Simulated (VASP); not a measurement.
# AsP (R3m) in VASP: notebook

The runs below take AsP through single point, with PBEsol.

All numbers are computed with VASP 6.6.1; they aren't measurements. Logs are shortened: lines on timing, memory, paths and dates and some standing lists are left out, and cuts for length are marked.

## Step 1: The cell of the first run

The structure is trigonal, space group R3m (No. 160). The conventional cell has a = 3.685 Å, b = 3.685 Å, c = 9.979 Å, α = 90.00°, β = 90.00°, γ = 120.00°. P (site symmetry 3m) has 6 As at 2.45 to 3.00 Å within 3.2 Å. Within 3.2 Å of As (site symmetry 3m) lie 6 P at 2.45 to 3.00 Å.

## Step 2: Single point, PBEsol

Contents of INCAR:

```
PREC = Accurate
ENCUT = 500
EDIFF = 1E-6
ISMEAR = -1
SIGMA = 0.05
LREAL = F
LASPH = T
NELM = 120
ALGO = Normal
ISIF = 2
LWAVE = F
LCHARG = T
GGA = PS
LELF = T
LVHAR = T
NBANDS = 12
GGA_COMPAT = F
```

Contents of KPOINTS:

```
regular mesh
0
Gamma
  6 6 6
```

Contents of POSCAR:

```
AsP
1.0
    1.8426300000      1.0638429265      3.3262733333
   -1.8426300000      1.0638429265      3.3262733333
    0.0000000000     -2.1276858530      3.3262733333
P As
1 1
Direct
    0.2274800000      0.2274800000      0.2274800000
    0.7725266667      0.7725266667      0.7725266667
```

Potentials or basis: VASP PAW PBE potentials, release 64 (P, As).

Run with:

```bash
> cat potpaw_PBE.64/P/POTCAR potpaw_PBE.64/As/POTCAR > POTCAR
> mpirun -np 1 vasp_std > vasp.out
```

OUTCAR:

```text
PREC = Accurate
   ENCUT = 500
   EDIFF = 1E-6
   ISMEAR = -1
   LREAL = F
   LASPH = T
   NELM = 120
   ISIF = 2
   GGA = PS

 ion  position               nearest neighbor table
   1  0.227  0.227  0.227-   2 2.45   2 2.45   2 2.45
   2  0.773  0.773  0.773-   1 2.45   1 2.45   1 2.45

  LATTYP: Found a trigonal (rhomboedric) cell.
 ALAT       =     3.9485619378
 COS(alpha) =     0.5644596845

  Lattice vectors:

 A1 = (   1.8426300000,   1.0638429265,   3.3262733333)
 A2 = (  -1.8426300000,   1.0638429265,   3.3262733333)
 A3 = (   0.0000000000,  -2.1276858530,   3.3262733333)

Analysis of symmetry for initial positions (statically):
=====================================================================
 Subroutine PRICEL returns:
 Original cell was already a primitive cell.

 Routine SETGRP: Setting up the symmetry group for a
 trigonal (rhombohedral) supercell.

 Subroutine GETGRP returns: Found  6 space group operations
 (whereof  6 operations were pure point group operations)
 out of a pool of 12 trial point group operations.

The static configuration has the point symmetry C_3v.

Analysis of symmetry for dynamics (positions and initial velocities):
=====================================================================
 Subroutine PRICEL returns:
 Original cell was already a primitive cell.

 Routine SETGRP: Setting up the symmetry group for a
 trigonal (rhombohedral) supercell.

 Subroutine GETGRP returns: Found  6 space group operations
 (whereof  6 operations were pure point group operations)
 out of a pool of 12 trial point group operations.

The dynamic configuration has the point symmetry C_3v.

 Subroutine INISYM returns: Found  6 space group operations
 (whereof  6 operations are pure point group operations),
 and found     1 'primitive' translations

----------------------------------------------------------------------------------------

                                     Primitive cell

  volume of cell :      39.1223

  direct lattice vectors                    reciprocal lattice vectors
     1.842630000  1.063842927  3.326273333     0.271351275  0.156664732  0.100212250
    -1.842630000  1.063842927  3.326273333    -0.271351275  0.156664732  0.100212250
     0.000000000 -2.127685853  3.326273333     0.000000000 -0.313329463  0.100212250

  length of vectors
     3.948561938  3.948561938  3.948561938     0.328964812  0.328964812  0.328964812

  position of ions in fractional coordinates (direct lattice)
     0.227480000  0.227480000  0.227480000
     0.772526667  0.772526667  0.772526667

  ion indices of the primitive-cell ions
   primitive index   ion index
                 1           1
                 2           2

----------------------------------------------------------------------------------------

 KPOINTS: regular mesh

Automatic generation of k-mesh.
 Grid dimensions read from file:
 generate k-points for:    6    6    6

 Generating k-lattice:

  Cartesian coordinates                     Fractional coordinates (reciprocal lattice)
     0.045225213  0.026110789  0.016702042     0.166666667 -0.000000000  0.000000000
    -0.045225213  0.026110789  0.016702042    -0.000000000  0.166666667  0.000000000
     0.000000000 -0.052221577  0.016702042     0.000000000  0.000000000  0.166666667

  Length of vectors
     0.054827469  0.054827469  0.054827469

  Shift w.r.t. Gamma in fractional coordinates (k-lattice)
     0.000000000  0.000000000  0.000000000

 Subroutine IBZKPT returns following result:
 ===========================================

 Found     32 irreducible k-points:

 Following reciprocal coordinates:
            Coordinates               Weight
  0.000000  0.000000  0.000000      1.000000
  0.166667  0.000000  0.000000      6.000000
  0.333333  0.000000 -0.000000      6.000000
  0.500000  0.000000 -0.000000      3.000000
  0.166667  0.166667  0.000000      6.000000
  0.333333  0.166667  0.000000     12.000000
[... 16 lines left out ...]
  0.500000  0.500000  0.166667      6.000000
 -0.333333  0.500000  0.166667     12.000000
 [... further k-points ...]
   k-points           NKPTS =     32   k-points in BZ     NKDIM =     32   number of bands    NBANDS=     12
   number of dos      NEDOS =    301   number of ions     NIONS =      2
   total plane-waves  NPLWV =  27000
   dimension x,y,z NGX =    30 NGY =   30 NGZ =   30
   dimension x,y,z NGXF=    60 NGYF=   60 NGZF=   60
   ions per type =               1   1
   NGX,Y,Z   is equivalent  to a cutoff of  12.63, 12.63, 12.63 a.u.
   NGXF,Y,Z  is equivalent  to a cutoff of  25.26, 25.26, 25.26 a.u.
 SYSTEM =  unknown system
   PREC   = accura    normal or accurate (medium, high low for compatibility)
   ISTART =      0    job   : 0-new  1-cont  2-samecut
   ICHARG =      2    charge: 1-file 2-atom 10-const
   ISPIN  =      1    spin polarized calculation?
   LNONCOLLINEAR =      F non collinear calculations
   LSORBIT =      F    spin-orbit coupling
   LASPH  =      T    aspherical Exc in radial PAW
   ENCUT  =  500.0 eV  36.75 Ry    6.06 a.u.   7.20  7.20  7.20*2*pi/ulx,y,z
   NELM   =    120;   NELMIN=  2; NELMDL= -5     # of ELM steps
   EDIFF  = 0.1E-05   stopping-criterion for ELM
   LREAL  =      F    real-space projection
   EDIFFG = 0.1E-04   stopping-criterion for IOM
   NSW    =      0    number of steps for IOM
   IBRION =     -1    ionic relax: 0-MD 1-quasi-New 2-CG
   NFREE  =      0    steps in history (QN), initial steepest desc. (CG)
   ISIF   =      2    stress and relaxation
   ISYM   =      2    0-nonsym 1-usesym 2-fastsym
   POTIM  = 0.5000    time-step for ionic-motion
   TEBEG  =    0.0;   TEEND  =   0.0 temperature during run
   PSTRESS=    0.0 pullay stress
   NELECT =      10.0000    total number of electrons
   NUPDOWN=      -1.0000    fix difference up-down
   EMIN   =  10.00;   EMAX   =-10.00  energy-range for DOS
   EFERMI =   0.00;   METHOD = LEGACY
   ISMEAR =    -1;   SIGMA  =   0.05  broadening in eV -4-tet -1-fermi 0-gaus
   EFERMI_NEDOS =   21; number of points for ismear=-14 and -15
   IALGO  =     38    algorithm
   IMIX   =      4    mixing-type and parameters
     AMIX     =   0.40;   BMIX     =  1.00
     AMIX_MAG =   1.60;   BMIX_MAG =  1.00
  volume/ion in A,a.u.               =      19.56       132.01
  Fermi-wavevector in a.u.,A,eV,Ry     =   1.038963  1.963355 14.686716  1.079443
  Thomas-Fermi vector in A             =   2.173471
   LORBIT       =      0    0 simple, 1 ext, 2 COOP (PROOUT), +10 PAW based schemes
   GGA     = PS    functional components
   LHFCALC =     F    Hartree Fock is set to
   AEXX    =    0.0000 exact exchange contribution
   IVDW    =     0    specifies the selected vdW correction
   LEPSILON=     F    determine dielectric tensor
   LRPA    =     F    only Hartree local field effects (RPA)
 non-spin polarized calculation
  energy-cutoff  :      500.00
  volume of cell :       39.12
 maximum number of plane-waves:      1017
 NGX is ok and might be reduce to    30
   NGX = 15   NGY = 15   NGZ = 15

 number of electron      10.0000000 magnetization

 number of electron       9.9999999 magnetization

 Free energy of the ion-electron system (eV)
  ---------------------------------------------------
  ext. energy  EPLUGINS =         0.00000000
  ---------------------------------------------------
  free energy    TOTEN  =       -10.80994107 eV

  energy without entropy =      -10.80765178  energy(sigma->0) =      -10.80879642

 E-fermi :   6.4846     XC(G=0): -10.3020

 val. band max:        6.1015249971   @ k =   0.5000   0.0000  -0.0000
 cond. band min:       6.4909486712   @ k =   0.3333   0.1667   0.1667
 fundamental gap:      0.3894236741
 Fermi energy:         6.4846312037

 k-point     1 :       0.0000    0.0000    0.0000
  band No.  band energies     occupation
      1      -8.8628      2.00000
      2       1.4630      2.00000
      3       3.8515      2.00000
      4       4.0486      2.00000
      5       4.0486      2.00000
      6       7.9892      0.00000
      7       9.2270      0.00000
      8       9.2270      0.00000
      9      12.6220      0.00000
     10      12.6220      0.00000
     11      13.4215      0.00000
     12      14.3844      0.00000

 k-point     2 :       0.1667    0.0000    0.0000
  band No.  band energies     occupation
      1      -8.4735      2.00000
      2      -0.1280      2.00000
      3       3.6970      2.00000
      4       3.8234      2.00000
      5       4.5923      2.00000
      6       8.1093      0.00000
      7       8.7952      0.00000
      8       8.8301      0.00000
      9      11.5917      0.00000
     10      12.5362      0.00000
     11      12.5946      0.00000
     12      16.5990      0.00000

 k-point     3 :       0.3333    0.0000   -0.0000
  band No.  band energies     occupation
      1      -7.3366      2.00000
      2      -2.7809      2.00000
      3       3.4712      2.00000
      4       3.5741      2.00000
      5       5.3079      2.00000
      6       7.0356      0.00003
      7       7.4265      0.00000
      8       7.7762      0.00000
      9      13.1648      0.00000
     10      13.8802      0.00000
     11      14.6774      0.00000
     12      19.0077      0.00000
[... 286 lines left out ...]
 k-point    23 :       0.5000    0.5000    0.1667
  band No.  band energies     occupation
      1      -6.3748      2.00000
      2      -2.7743      2.00000
      3      -0.0683      2.00000
      4       2.2215      2.00000
      5       3.0683      2.00000
      6       8.2870      0.00000
      7      10.6158      0.00000
      8      12.4336      0.00000
      9      12.7328      0.00000
     10      17.1676      0.00000
     11      17.2087      0.00000
     12      17.8744      0.00000

 k-point    24 :      -0.3333    0.5000    0.1667
  band No.  band energies     occupation
      1      -5.5763      2.00000
      2      -3.6049      2.00000
      3      -0.1192      2.00000
      4       0.8981      2.00000
      5       4.0805      2.00000
      6       8.5375      0.00000
      7       9.9319      0.00000
      8      12.8134      0.00000
      9      13.0848      0.00000
     10      14.8616      0.00000
     11      17.9228      0.00000
     12      18.9979      0.00000

 [... further k-points ...]
[... 5 lines left out ...]
  --------------------------------------------------------------------------------------
  -------------------------------------------------------------------------------------
  Total       -0.8842943     -0.8842943     -0.7323426      0.0000000     -0.0000000      0.0000000
  in kB      -36.2145081    -36.2145081    -29.9916265      0.0000000     -0.0000000      0.0000000
  external PRESSURE =     -34.1402142 kB  Pullay stress =       0.0000000 kB

 VOLUME and BASIS-vectors are now :
 -----------------------------------------------------------------------------
  energy-cutoff  :      500.00
  volume of cell :       39.12
      direct lattice vectors                 reciprocal lattice vectors
     1.842630000  1.063842927  3.326273333     0.271351275  0.156664732  0.100212250
    -1.842630000  1.063842927  3.326273333    -0.271351275  0.156664732  0.100212250
     0.000000000 -2.127685853  3.326273333     0.000000000 -0.313329463  0.100212250

 POSITION                                       TOTAL-FORCE (eV/Angst)
 -----------------------------------------------------------------------------------
      0.00000      0.00000      2.26998         0.000000     -0.000000     -0.124715
      0.00000      0.00000      7.70890         0.000000      0.000000      0.124715
 -----------------------------------------------------------------------------------
    total drift:                                0.000000      0.000000     -0.000004

  FREE ENERGIE OF THE ION-ELECTRON SYSTEM (eV)
  ---------------------------------------------------
  free  energy   TOTEN  =       -10.8099410664 eV

  energy  without entropy=      -10.8076517833  energy(sigma->0) =      -10.80879642
```

It took 13 s on 1 thread of AMD EPYC 7R13 (Zen 3), shared host; peak memory 0.14 GiB.

What came out:

| Quantity | Value |
| --- | --- |
| Free energy | -10.8099 eV |
| Pressure | -3.4 GPa |
| Largest force | 0.125 eV/Å |
| Band gap on the k mesh | zero (bands 5 and 6 overlap by 0.39 eV) |

Forces in eV/Å, atoms in the order of the input:
```
P    0.000  0.000 -0.125
As   0.000  0.000  0.125
```

Stress tensor (GPa, compression positive):
```
-3.62  0.00  0.00
 0.00 -3.62  0.00
 0.00  0.00 -3.00
```

Caveat: the cell stands under tension; semilocal functionals underestimate gaps, and a narrow one can read as zero; the PAW data sets were made with another functional, which shifts forces and pressure a little.

## Step 3: Single point, PBEsol, non-collinear spin, zero start, spin-orbit coupling

Contents of INCAR:

```
SYSTEM = AsP
PREC = Accurate ; ENCUT = 500
EDIFF = 1E-6 ; ISMEAR = -1
SIGMA = 0.05 ; LREAL = .False.
LASPH = .True. ; NELM = 200
ALGO = Normal ; ISIF = 2
LWAVE = .False. ; LCHARG = .False.
MAGMOM = 0 0 0 0 0 0 ; LORBIT = 11
LSORBIT = .True. ; GGA_COMPAT = .False.
LORBMOM = .True. ; GGA = PS
NBANDS = 22
```

Contents of KPOINTS:

```
regular mesh
0
Gamma
  6 6 6
  0 0 0
```

POSCAR is that of step 2.

Potentials or basis: VASP PAW PBE potentials, release 64 (P, As).

Run with:

```bash
> cat potpaw_PBE.64/P/POTCAR potpaw_PBE.64/As/POTCAR > POTCAR
> mpirun -np 1 vasp_ncl > vasp.out
```

Run time: 86 s. Hardware: 1 thread of AMD EPYC 7R13 (Zen 3), shared host; peak memory 0.28 GiB.

It converged, with:

```
Free energy                                           : -10.8220 eV
Pressure                                              : -3.4 GPa
Largest force                                         : 0.123 eV/Å
Net moment                                            : 0.00 μB per cell
Valence electrons inside the program's atomic spheres : P 2.40; As 2.68
```

Forces on the atoms (eV/Å):
```
P    0.000  0.000 -0.123
As   0.000  0.000  0.123
```

Stress tensor (GPa, compression positive):
```
-3.61  0.00  0.00
 0.00 -3.61  0.00
 0.00  0.00 -2.99
```

Moments on the atoms (μB; x, y, z):
```
P   0.00 0.00 0.00
As  0.00 0.00 0.00
```

Caveat: the cell stands under tension; the PAW data sets were made with another functional, which shifts forces and pressure a little.

The gap in the log of VASP goes by the Fermi energy; the results here count the filled bands.